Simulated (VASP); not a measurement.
# MnCuO2 (C2/m) in VASP: relaxation of cell and atoms with LDA+U

Aim: the relaxation of cell and atoms of MnCuO2 with LDA+U.

Everything below comes from runs of VASP 6.6.1. Logs are shortened: lines on timing, memory, paths and dates and some standing lists are left out, and cuts for length are marked.

## (1) The cell of the first run

It takes space group C2/m (No. 12, monoclinic). Conventional cell: a = 5.575 Å, b = 2.893 Å, c = 5.875 Å, α = 90.00°, β = 103.97°, γ = 90.00°. Within 2.6 Å of Mn (site symmetry 2/m) lie 6 O at 1.94 to 2.25 Å. Cu (site symmetry 2/m) has 2 O at 1.83 Å within 2.4 Å. O (site symmetry m) has 1 Cu at 1.83 Å and 3 Mn at 1.94 to 2.25 Å within 2.4 Å.

## (2) Relaxation of cell and atoms, LDA+U, collinear spin, ferromagnetic start

File INCAR:

```
PREC = Accurate
ENCUT = 600
EDIFF = 1E-6
ISMEAR = 0
SIGMA = 0.02
LREAL = False
LASPH = True
NELM = 150
ALGO = Normal
ISIF = 3
LWAVE = False
LCHARG = False
ISPIN = 2
MAGMOM = 4 1 0 0
LORBIT = 11
LMAXMIX = 4
LDAU = True
LDAUTYPE = 2
LDAUL = 2 2 -1
LDAUU = 3.9 4 0
LDAUJ = 0 0 0
LDAUPRINT = 1
IBRION = 2
NSW = 80
EDIFFG = -0.005
KPAR = 4
```

File KPOINTS:

```
Automatic mesh
0
Gamma
  12 12 6
```

File POSCAR:

```
MnCuO2
1.0
    2.7876207775     -1.4463831600      0.0000000000
    2.7876207775      1.4463831600      0.0000000000
   -1.4182248592      0.0000000000      5.7007968161
Mn Cu O
1 1 2
Direct
    0.0000000000      0.0000000000      0.0000000000
    0.5000000000      0.5000000000      0.5000000000
    0.5950392200      0.5950392200      0.8200278100
    0.4049607800      0.4049607800      0.1799721900
```

Potentials or basis: VASP PAW LDA potentials, release 64 (Mn_pv, Cu, O).

Command:

```sh
$ cat potpaw_LDA.64/Mn_pv/POTCAR potpaw_LDA.64/Cu/POTCAR potpaw_LDA.64/O/POTCAR > POTCAR
$ mpirun -np 4 vasp_std > vasp.out
```

OUTCAR:

```text
PREC = Accurate
   ENCUT = 600
   EDIFF = 1E-6
   ISMEAR = 0
   LREAL = False
   LASPH = True
   NELM = 150
   ISIF = 3
   ISPIN = 2
   LORBIT = 11
   IBRION = 2
   NSW = 80
   EDIFFG = -0.005

 ion  position               nearest neighbor table
   1  0.000  0.000  0.000-   3 1.94   3 1.94   4 1.94   4 1.94   3 2.25   4 2.25
   2  0.500  0.500  0.500-   3 1.83   4 1.83
   3  0.595  0.595  0.820-   2 1.83   1 1.94   1 1.94   1 2.25
   4  0.405  0.405  0.180-   2 1.83   1 1.94   1 1.94   1 2.25

  LATTYP: Found a base centered monoclinic cell.
 ALAT       =     5.5752415550
 B/A-ratio  =     0.5188593699
 C/A-ratio  =     1.0536869420
 COS(beta)  =    -0.2414180885

  Lattice vectors:

 A1 = (   2.7876207775,  -1.4463831600,   0.0000000000)
 A2 = (   2.7876207775,   1.4463831600,   0.0000000000)
 A3 = (  -1.4182248592,   0.0000000000,   5.7007968161)

Analysis of symmetry for initial positions (statically):
=====================================================================
 Subroutine PRICEL returns:
 Original cell was already a primitive cell.

 Routine SETGRP: Setting up the symmetry group for a
 base centered monoclinic supercell.

 Subroutine GETGRP returns: Found  4 space group operations
 (whereof  4 operations were pure point group operations)
 out of a pool of  4 trial point group operations.

The static configuration has the point symmetry C_2h.

Analysis of symmetry for dynamics (positions and initial velocities):
=====================================================================
 Subroutine PRICEL returns:
 Original cell was already a primitive cell.

 Routine SETGRP: Setting up the symmetry group for a
 base centered monoclinic supercell.

 Subroutine GETGRP returns: Found  4 space group operations
 (whereof  4 operations were pure point group operations)
 out of a pool of  4 trial point group operations.

The dynamic configuration has the point symmetry C_2h.

Analysis of structural, dynamic, and magnetic symmetry:
=====================================================================
 Subroutine PRICEL returns:
[... 384 lines left out ...]
  o =  0.4980  v =  0.5701 -0.8216  0.0000  0.0000  0.0000  0.0000  0.0000  0.0000  0.0000  0.0000      0.0000  0.0000  0.0000  0.0000  0.0000  0.0000  0.0000  0.0000  0.0000  0.0000
  o =  0.9512  v =  0.0000  0.0000  0.8215  0.4753 -0.3149  0.0000  0.0000  0.0000  0.0000  0.0000      0.0000  0.0000  0.0000  0.0000  0.0000  0.0000  0.0000  0.0000  0.0000  0.0000
  o =  0.9519  v = -0.8216 -0.5701  0.0000  0.0000  0.0000  0.0000  0.0000  0.0000  0.0000  0.0000      0.0000  0.0000  0.0000  0.0000  0.0000  0.0000  0.0000  0.0000  0.0000  0.0000
  o =  0.9612  v =  0.0000  0.0000 -0.5611  0.5760 -0.5944  0.0000  0.0000  0.0000  0.0000  0.0000      0.0000  0.0000  0.0000  0.0000  0.0000  0.0000  0.0000  0.0000  0.0000  0.0000
  o =  0.9824  v =  0.0000  0.0000 -0.1012  0.6650  0.7399  0.0000  0.0000  0.0000  0.0000  0.0000      0.0000  0.0000  0.0000  0.0000  0.0000  0.0000  0.0000  0.0000  0.0000  0.0000

atom =   2  type =  2  l = 2

 onsite density matrix

spin component  1

  0.9497 -0.0020  0.0000  0.0000  0.0000
 -0.0020  0.9529  0.0000  0.0000  0.0000
  0.0000  0.0000  0.8679 -0.0048 -0.0019
  0.0000  0.0000 -0.0048  0.9634  0.0008
  0.0000  0.0000 -0.0019  0.0008  0.9491

spin component  2

  0.9499  0.0006  0.0000  0.0000  0.0000
  0.0006  0.9665  0.0000  0.0000  0.0000
  0.0000  0.0000  0.8634 -0.0078 -0.0009
  0.0000  0.0000 -0.0078  0.9661  0.0010
  0.0000  0.0000 -0.0009  0.0010  0.9496

 occupancies and eigenvectors

  o =  0.8628  v =  0.0000  0.0000  0.0000  0.0000  0.0000  0.0000  0.0000  0.9971  0.0752  0.0092      0.0000  0.0000  0.0000  0.0000  0.0000  0.0000  0.0000  0.0000  0.0000  0.0000
  o =  0.8676  v =  0.0000  0.0000  0.9985  0.0503  0.0234  0.0000  0.0000  0.0000  0.0000  0.0000      0.0000  0.0000  0.0000  0.0000  0.0000  0.0000  0.0000  0.0000  0.0000  0.0000
  o =  0.9488  v = -0.9023 -0.4312  0.0000  0.0000  0.0000  0.0000  0.0000  0.0000  0.0000  0.0000      0.0000  0.0000  0.0000  0.0000  0.0000  0.0000  0.0000  0.0000  0.0000  0.0000
  o =  0.9491  v =  0.0000  0.0000  0.0203  0.0615 -0.9979  0.0000  0.0000  0.0000  0.0000  0.0000      0.0000  0.0000  0.0000  0.0000  0.0000  0.0000  0.0000  0.0000  0.0000  0.0000
  o =  0.9496  v =  0.0000  0.0000  0.0000  0.0000  0.0000  0.0000  0.0000  0.0045  0.0612 -0.9981      0.0000  0.0000  0.0000  0.0000  0.0000  0.0000  0.0000  0.0000  0.0000  0.0000
  o =  0.9499  v =  0.0000  0.0000  0.0000  0.0000  0.0000 -0.9994  0.0340  0.0000  0.0000  0.0000      0.0000  0.0000  0.0000  0.0000  0.0000  0.0000  0.0000  0.0000  0.0000  0.0000
  o =  0.9539  v = -0.4312  0.9023  0.0000  0.0000  0.0000  0.0000  0.0000  0.0000  0.0000  0.0000      0.0000  0.0000  0.0000  0.0000  0.0000  0.0000  0.0000  0.0000  0.0000  0.0000
  o =  0.9637  v =  0.0000  0.0000 -0.0517  0.9968  0.0604  0.0000  0.0000  0.0000  0.0000  0.0000      0.0000  0.0000  0.0000  0.0000  0.0000  0.0000  0.0000  0.0000  0.0000  0.0000
  o =  0.9665  v =  0.0000  0.0000  0.0000  0.0000  0.0000  0.0340  0.9994  0.0000  0.0000  0.0000      0.0000  0.0000  0.0000  0.0000  0.0000  0.0000  0.0000  0.0000  0.0000  0.0000
  o =  0.9667  v =  0.0000  0.0000  0.0000  0.0000  0.0000  0.0000  0.0000 -0.0756  0.9953  0.0607      0.0000  0.0000  0.0000  0.0000  0.0000  0.0000  0.0000  0.0000  0.0000  0.0000

--------------------------------------- Ionic step       43  -------------------------------------------

 number of electron      36.0000008 magnetization       4.0000004

 Free energy of the ion-electron system (eV)
  ---------------------------------------------------
  ext. energy  EPLUGINS =         0.00000000
  ---------------------------------------------------
  free energy    TOTEN  =       -27.46625827 eV

  energy without entropy =      -27.46625827  energy(sigma->0) =      -27.46625827

 E-fermi :   5.6030     XC(G=0): -11.9903

 val. band max:        5.4461112370   @ k =   0.0000   0.0000   0.0000
 cond. band min:       5.7521485228   @ k =  -0.1667   0.1667   0.5000
 fundamental gap:      0.3060372858
 Fermi energy:         5.6030342211

 spin component 1

 k-point     1 :       0.0000    0.0000    0.0000
  band No.  band energies     occupation
      1     -45.1070      1.00000
      2     -45.0621      1.00000
      3     -44.6850      1.00000
      4     -14.6781      1.00000
      5     -13.0555      1.00000
      6      -3.4879      1.00000
[... 1370 lines left out ...]
  FREE ENERGIE OF THE ION-ELECTRON SYSTEM (eV)
  ---------------------------------------------------
  free  energy   TOTEN  =       -27.4662582739 eV

  energy  without entropy=      -27.4662582739  energy(sigma->0) =      -27.46625827

 reached required accuracy - stopping structural energy minimisation

 total charge

# of ion       s       p       d       tot
------------------------------------------
    1        0.308   6.356   4.897  11.561
    2        0.446   0.357   9.355  10.158
    3        1.543   3.488   0.000   5.031
    4        1.543   3.488   0.000   5.031
--------------------------------------------------
tot          3.839  13.689  14.252  31.781

 magnetization (x)

# of ion       s       p       d       tot
------------------------------------------
    1        0.032   0.027   3.759   3.817
    2        0.013   0.009  -0.013   0.010
    3        0.007   0.011   0.000   0.018
    4        0.007   0.011   0.000   0.018
--------------------------------------------------
tot          0.059   0.057   3.746   3.862
```

CONTCAR:

```text
MnCuO2
   1.00000000000000
     2.7321847026704433   -1.4370893916800449   -0.0043933853702875
     2.7321847026704433    1.4370893916800449   -0.0043933853702875
    -1.3986154130904440    0.0000000000000000    5.6131140059881348
  Mn              Cu              O
     1     1     2
Direct
     0.0000000000000000    0.0000000000000000    0.0000000000000000
     0.5000000000000000    0.5000000000000000    0.5000000000000000
     0.5968276964563000    0.5968276964563000    0.8186405759453085
     0.4031723035437000    0.4031723035437000    0.1813594240546918

  0.00000000E+00  0.00000000E+00  0.00000000E+00
  0.00000000E+00  0.00000000E+00  0.00000000E+00
  0.00000000E+00  0.00000000E+00  0.00000000E+00
  0.00000000E+00  0.00000000E+00  0.00000000E+00
```

Run time: 26 min. Hardware: 4 MPI ranks of Intel Xeon 6975P-C (Granite Rapids), shared host; peak memory 0.63 GiB.

Results:

- Free energy: -27.4663 eV
- Relaxed volume: 11.02 Å³/atom
- Relaxed cell: a = 3.087 Å, b = 3.087 Å, c = 5.785 Å, α = 102.44°, β = 102.44°, γ = 55.49°
- Space group after relaxing (to 0.1 Å): C2/m (No. 12)
- Energy gained by relaxing: 10.4 meV/atom
- Ionic steps: 43
- Pressure after relaxing: 0.0 GPa
- Band gap on the k mesh: 0.31 eV (least direct gap 1.11 eV)
- Net moment: 4.00 μB per cell
- Site moments: Mn +3.82; Cu +0.01; O +0.02 μB
- Valence electrons inside the program's atomic spheres: Mn 11.56; Cu 10.16; O 5.03

Step by step:
```tsv
step	energy change (eV)	largest force (eV/Å)	pressure (GPa)	volume (Å³)
1	0.0000	0.2282	-6.19	45.97
3	-0.0374	0.1038	-0.31	44.47
5	-0.0401	0.0503	-0.03	44.29
7	-0.0410	0.0510	-0.07	44.13
9	-0.0410	0.0542	0.04	44.12
11	-0.0412	0.0152	-0.04	44.11
13	-0.0413	0.0140	-0.01	44.08
15	-0.0413	0.0152	0.20	44.07
17	-0.0414	0.0098	-0.03	44.11
19	-0.0414	0.0106	-0.05	44.10
21	-0.0414	0.0103	-0.08	44.10
23	-0.0414	0.0109	0.04	44.08
25	-0.0414	0.0127	0.00	44.08
27	-0.0414	0.0111	0.07	44.08
29	-0.0414	0.0106	0.09	44.04
31	-0.0414	0.0058	0.09	44.05
33	-0.0414	0.0029	0.05	44.07
35	-0.0414	0.0082	-0.15	44.09
37	-0.0414	0.0032	0.02	44.07
39	-0.0414	0.0029	0.06	44.07
41	-0.0414	0.0022	0.08	44.05
43	-0.0414	0.0018	0.02	44.06
```

Final structure:
```xyz
4
Lattice="2.7322 -1.4371 -0.0044 2.7322 1.4371 -0.0044 -1.3986 0.0000 5.6131" Properties=species:S:1:pos:R:3 pbc="T T T"
Mn    0.0000    0.0000    0.0000
Cu    2.0329    0.0000    2.8022
O     2.1163    0.0000    4.5899
O     1.9494    0.0000    1.0144
```

Eigenvalues of the final occupation matrices:
| site | spin | trace | eigenvalues |
| --- | --- | --- | --- |
| site 1 d | 1 | 4.34 | 0.50 0.95 0.95 0.96 0.98 |
| site 1 d | 2 | 0.58 | 0.04 0.05 0.07 0.15 0.27 |
| site 2 d | 1 | 4.68 | 0.87 0.95 0.95 0.95 0.96 |
| site 2 d | 2 | 4.70 | 0.86 0.95 0.95 0.97 0.97 |

Caveat: only a ferromagnetic start was run, and an antiferromagnetic order may lie lower in energy. The state reached can hang on the start; a lower one may exist.
